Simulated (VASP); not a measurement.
# HgPd (P4/mmm) in VASP: further runs, part 4 of 4

VASP 6.6.1.

### Step 6. Electric field gradients, PBEsol (17.12 Å³/atom)

This run uses another cell than the first one, of 17.12 Å³/atom.

INCAR

```
ALGO = Normal ; EDIFF = 1E-8
ENCUT = 520 ; GGA = PS
ISIF = 2 ; ISMEAR = -1
LASPH = True ; LCHARG = False
LEFG = True ; LREAL = False
LWAVE = False ; NBANDS = 18
NELM = 80 ; PREC = Accurate
SIGMA = 0.05
```

KPOINTS

```
k-points
0
Gamma
  11 11 9
```

POSCAR

```
HgPd
1.0
    3.0400189189      0.0000000000      0.0000000000
    0.0000000000      3.0400189189      0.0000000000
    0.0000000000      0.0000000000      3.7042658708
Hg Pd
1 1
Direct
    0.0000000000      0.0000000000      0.0000000000
    0.5000000000      0.5000000000      0.5000000000
```

Potentials or basis: VASP PAW PBE potentials, release 64 (Hg, Pd).

The run is started by

```sh
$ cat potpaw_PBE.64/Hg/POTCAR potpaw_PBE.64/Pd/POTCAR > POTCAR
$ mpirun -np 1 vasp_std > vasp.out
```

OUTCAR:

```text
EDIFF = 1E-8
   ENCUT = 520
   GGA = PS
   ISIF = 2
   ISMEAR = -1
   LASPH = True
   LREAL = False
   NELM = 80
   PREC = Accurate

 ion  position               nearest neighbor table
   1  0.000  0.000  0.000-   2 2.84   2 2.84   2 2.84   2 2.84   2 2.84   2 2.84   2 2.84   2 2.84

   2  0.500  0.500  0.500-   1 2.84   1 2.84   1 2.84   1 2.84   1 2.84   1 2.84   1 2.84   1 2.84

  LATTYP: Found a simple tetragonal cell.
 ALAT       =     3.0400189189
 C/A-ratio  =     1.2185009270

  Lattice vectors:

 A1 = (   3.0400189189,   0.0000000000,   0.0000000000)
 A2 = (   0.0000000000,   3.0400189189,   0.0000000000)
 A3 = (   0.0000000000,   0.0000000000,   3.7042658708)

Analysis of symmetry for initial positions (statically):
=====================================================================
 Subroutine PRICEL returns:
 Original cell was already a primitive cell.

 Routine SETGRP: Setting up the symmetry group for a
 simple tetragonal supercell.

 Subroutine GETGRP returns: Found 16 space group operations
 (whereof 16 operations were pure point group operations)
 out of a pool of 16 trial point group operations.

The static configuration has the point symmetry D_4h.

Analysis of symmetry for dynamics (positions and initial velocities):
=====================================================================
 Subroutine PRICEL returns:
 Original cell was already a primitive cell.

 Routine SETGRP: Setting up the symmetry group for a
 simple tetragonal supercell.

 Subroutine GETGRP returns: Found 16 space group operations
 (whereof 16 operations were pure point group operations)
 out of a pool of 16 trial point group operations.

The dynamic configuration has the point symmetry D_4h.

 Subroutine INISYM returns: Found 16 space group operations
 (whereof 16 operations are pure point group operations),
 and found     1 'primitive' translations

----------------------------------------------------------------------------------------

                                     Primitive cell

  volume of cell :      34.2338

  direct lattice vectors                    reciprocal lattice vectors
     3.040018919  0.000000000  0.000000000     0.328945321  0.000000000  0.000000000
     0.000000000  3.040018919  0.000000000     0.000000000  0.328945321  0.000000000
     0.000000000  0.000000000  3.704265871     0.000000000  0.000000000  0.269959024

  length of vectors
     3.040018919  3.040018919  3.704265871     0.328945321  0.328945321  0.269959024

  position of ions in fractional coordinates (direct lattice)
     0.000000000  0.000000000  0.000000000
     0.500000000  0.500000000  0.500000000

  ion indices of the primitive-cell ions
   primitive index   ion index
                 1           1
                 2           2

----------------------------------------------------------------------------------------

 KPOINTS: k-points

[... 73 lines left out ...]
   ISIF   =      2    stress and relaxation
   ISYM   =      2    0-nonsym 1-usesym 2-fastsym
   POTIM  = 0.5000    time-step for ionic-motion
   TEBEG  =    0.0;   TEEND  =   0.0 temperature during run
   PSTRESS=    0.0 pullay stress
   NELECT =      22.0000    total number of electrons
   NUPDOWN=      -1.0000    fix difference up-down
   EMIN   =  10.00;   EMAX   =-10.00  energy-range for DOS
   EFERMI =   0.00;   METHOD = LEGACY
   ISMEAR =    -1;   SIGMA  =   0.05  broadening in eV -4-tet -1-fermi 0-gaus
   EFERMI_NEDOS =   21; number of points for ismear=-14 and -15
   IALGO  =     38    algorithm
   IMIX   =      4    mixing-type and parameters
     AMIX     =   0.40;   BMIX     =  1.00
     AMIX_MAG =   1.60;   BMIX_MAG =  1.00
  volume/ion in A,a.u.               =      17.12       115.51
  Fermi-wavevector in a.u.,A,eV,Ry     =   1.412746  2.669703 27.155213  1.995852
  Thomas-Fermi vector in A             =   2.534463
   LORBIT       =      0    0 simple, 1 ext, 2 COOP (PROOUT), +10 PAW based schemes
   GGA     = PS    functional components
   LHFCALC =     F    Hartree Fock is set to
   AEXX    =    0.0000 exact exchange contribution
   IVDW    =     0    specifies the selected vdW correction
   LEPSILON=     F    determine dielectric tensor
   LRPA    =     F    only Hartree local field effects (RPA)
 non-spin polarized calculation
  energy-cutoff  :      520.00
  volume of cell :       34.23
 maximum number of plane-waves:       934
 NGX is ok and might be reduce to    24
   NGX = 11   NGY = 11   NGZ = 13

 number of electron      22.0000000 magnetization

 Free energy of the ion-electron system (eV)
  ---------------------------------------------------
  ext. energy  EPLUGINS =         0.00000000
  ---------------------------------------------------
  free energy    TOTEN  =        -6.98706431 eV

  energy without entropy =       -6.98286827  energy(sigma->0) =       -6.98496629

 E-fermi :   6.6564     XC(G=0): -12.6738

 val. band max:        6.6548358381   @ k =   0.4545   0.0909   0.4444
 cond. band min:       6.7148201280   @ k =   0.2727   0.1818   0.4444
 fundamental gap:      0.0599842899
 Fermi energy:         6.6564263584

 k-point     1 :       0.0000    0.0000    0.0000
  band No.  band energies     occupation
      1      -3.0460      2.00000
      2      -1.8476      2.00000
      3      -1.5564      2.00000
      4      -0.2845      2.00000
      5      -0.2845      2.00000
      6       0.1908      2.00000
[... 481 lines left out ...]
      5      -0.2144      2.00000
      6       0.0297      2.00000
[... 10 lines left out ...]
     17      21.9456      0.00000
     18      23.1631      0.00000

 [... further k-points ...]

------------------------ aborting loop because EDIFF is reached ----------------------------------------

  FORCE on cell =-STRESS in cart. coord.  units (eV):
  Direction    XX          YY          ZZ          XY          YZ          ZX
  --------------------------------------------------------------------------------------
  -------------------------------------------------------------------------------------
  Total       -0.1434531     -0.1434531      0.0319303      0.0000000      0.0000000     -0.0000000
  in kB       -6.7137595     -6.7137595      1.4943716      0.0000000      0.0000000     -0.0000000
  external PRESSURE =      -3.9777158 kB  Pullay stress =       0.0000000 kB

 VOLUME and BASIS-vectors are now :
 -----------------------------------------------------------------------------
  energy-cutoff  :      520.00
  volume of cell :       34.23
      direct lattice vectors                 reciprocal lattice vectors
     3.040018919  0.000000000  0.000000000     0.328945321  0.000000000  0.000000000
     0.000000000  3.040018919  0.000000000     0.000000000  0.328945321  0.000000000
     0.000000000  0.000000000  3.704265871     0.000000000  0.000000000  0.269959024

 POSITION                                       TOTAL-FORCE (eV/Angst)
 -----------------------------------------------------------------------------------
      0.00000      0.00000      0.00000         0.000000      0.000000      0.000000
      1.52001      1.52001      1.85213         0.000000      0.000000      0.000000
 -----------------------------------------------------------------------------------
    total drift:                                0.000000      0.000000     -0.000000

  FREE ENERGIE OF THE ION-ELECTRON SYSTEM (eV)
  ---------------------------------------------------
  free  energy   TOTEN  =        -6.9870643092 eV

  energy  without entropy=       -6.9828682743  energy(sigma->0) =       -6.98496629

 Electric field gradients (V/A^2)
---------------------------------------------------------------------
 ion       V_xx      V_yy      V_zz      V_xy      V_xz      V_yz
---------------------------------------------------------------------
   1      40.844    40.844   -81.687    -0.000    -0.000    -0.000
   2      -8.121    -8.121    16.243     0.000     0.000     0.000
---------------------------------------------------------------------

 Electric field gradients after diagonalization (V/A^2)
 (convention: |V_zz| > |V_xx| > |V_yy|)
----------------------------------------------------------------------
 ion       V_xx      V_yy      V_zz     asymmetry (V_yy - V_xx)/ V_zz
----------------------------------------------------------------------
   1      40.844    40.844   -81.687       0.000
   2      -8.121    -8.121    16.243       0.000
----------------------------------------------------------------------

           NMR quadrupolar parameters

 Cq : quadrupolar parameter    Cq=e*Q*V_zz/h
 eta: asymmetry parameters     (V_yy - V_xx)/ V_zz
 Q  : nuclear electric quadrupole moment in mb (millibarn)
----------------------------------------------------------------------
 ion       Cq(MHz)       eta       Q (mb)
----------------------------------------------------------------------
   1      -0.198       0.000       1.000
   2       0.039       0.000       1.000
----------------------------------------------------------------------
```

OSZICAR:

```text
N       E                     dE             d eps       ncg     rms          rms(c)
DAV:   1     0.153160537783E+03    0.15316E+03   -0.11848E+04  3836   0.122E+03
DAV:   2    -0.428205812689E+01   -0.15744E+03   -0.14898E+03  3876   0.300E+02
DAV:   3    -0.735755111795E+01   -0.30755E+01   -0.30651E+01  4342   0.477E+01
DAV:   4    -0.737118352170E+01   -0.13632E-01   -0.13630E-01  4248   0.283E+00
DAV:   5    -0.737135609639E+01   -0.17257E-03   -0.17257E-03  4274   0.365E-01    0.957E+00
DAV:   6    -0.703358220472E+01    0.33777E+00   -0.57619E-01  4088   0.123E+01    0.724E+00
DAV:   7    -0.699782583778E+01    0.35756E-01   -0.19879E-01  4002   0.399E+00    0.285E+00
DAV:   8    -0.698886796719E+01    0.89579E-02   -0.40047E-02  4016   0.217E+00    0.126E+00
DAV:   9    -0.698708089794E+01    0.17871E-02   -0.83215E-03  4028   0.127E+00    0.157E-01
DAV:  10    -0.698706352670E+01    0.17371E-04   -0.23556E-04  4068   0.128E-01    0.582E-02
DAV:  11    -0.698706463569E+01   -0.11090E-05   -0.37210E-05  4126   0.579E-02    0.548E-03
DAV:  12    -0.698706417676E+01    0.45893E-06   -0.24172E-06  4132   0.216E-02    0.528E-03
DAV:  13    -0.698706430720E+01   -0.13044E-06   -0.18251E-07  4224   0.565E-03    0.729E-04
DAV:  14    -0.698706430921E+01   -0.20168E-08   -0.10946E-08  2194   0.126E-03
   1 F= -.69870643E+01 E0= -.69849663E+01  d E =-.419603E-02
```

stdout:

```text
POSCAR found type information on POSCAR HgPd
 POSCAR found :  2 types and       2 ions
 scaLAPACK will be used
 -----------------------------------------------------------------------------
|                                                                             |
|                                                                             |
|     You enforced a specific xc type in the INCAR file but a different       |
|     I HOPE YOU KNOW WHAT YOU ARE DOING!                                     |
|                                                                             |
 -----------------------------------------------------------------------------

 LDA part: xc-table for (Slater+PW92), standard interpolation
 POSCAR, INCAR and KPOINTS ok, starting setup
 FFT: planning ... GRIDC
 FFT: planning ... GRID_SOFT
 FFT: planning ... GRID
 WAVECAR not read
 entering main loop
ion   1

ion   2
```

Wall time 25 s (1 thread of AMD EPYC 9R45 (Zen 5), shared host); peak memory 0.16 GiB.

Results:

```
Free energy                             : -6.9871 eV
Pressure                                : -0.4 GPa
Band gap on the k mesh                  : zero (bands 11 and 12 overlap by 3.24 eV)
Largest electric field gradient by atom : Hg -81.7; Pd +16.2 V/Å²
```

Stress tensor (GPa, compression positive):
```
-0.67  0.00  0.00
 0.00 -0.67  0.00
 0.00  0.00  0.15
```

Electric field gradients, principal values (V/Å²):
| atom | least | middle | greatest (by size) |
| --- | --- | --- | --- |
| 1 Hg | 40.844 | 40.844 | -81.687 |
| 2 Pd | -8.121 | -8.121 | 16.243 |

Caveat: without QUAD_EFG the Cq values of the log hold for a quadrupole moment of 1 mb, not for the nuclei; the PAW data sets were made with another functional, which shifts forces and pressure a little; spin-orbit coupling is left out, which moves the levels of the heavy elements.

### Step 7. The runs side by side

```csv
cell,cutoff (eV),gap on the mesh (eV),pressure (GPa)
"a = 3.091, b = 3.091, c = 3.692 Å, 2 atoms",400,none,-4.5
"a = 3.010, b = 3.010, c = 3.667 Å, 2 atoms",520,none,4.3
"a = 3.030, b = 3.030, c = 3.692 Å, 2 atoms",520,none,1.1
"a = 3.040, b = 3.040, c = 3.704 Å, 2 atoms",520,none,-0.4
```

Alike in all rows: task electric field gradients; level PBEsol; potentials or basis VASP PAW PBE potentials, release 64 (Hg, Pd); no spin polarisation; k mesh 11 × 11 × 9; smearing fermi-dirac 0.05 eV.

Caveats: the PAW data sets were made with another functional, which shifts forces and pressure a little; spin-orbit coupling is left out, which moves the levels of the heavy elements; the cell stands under tension (at least some runs); the cell stands under pressure (at least some runs).

Absolute energies hang on the potentials; compare differences alone.

The gap in the log of VASP goes by the Fermi energy; the results here count the filled bands.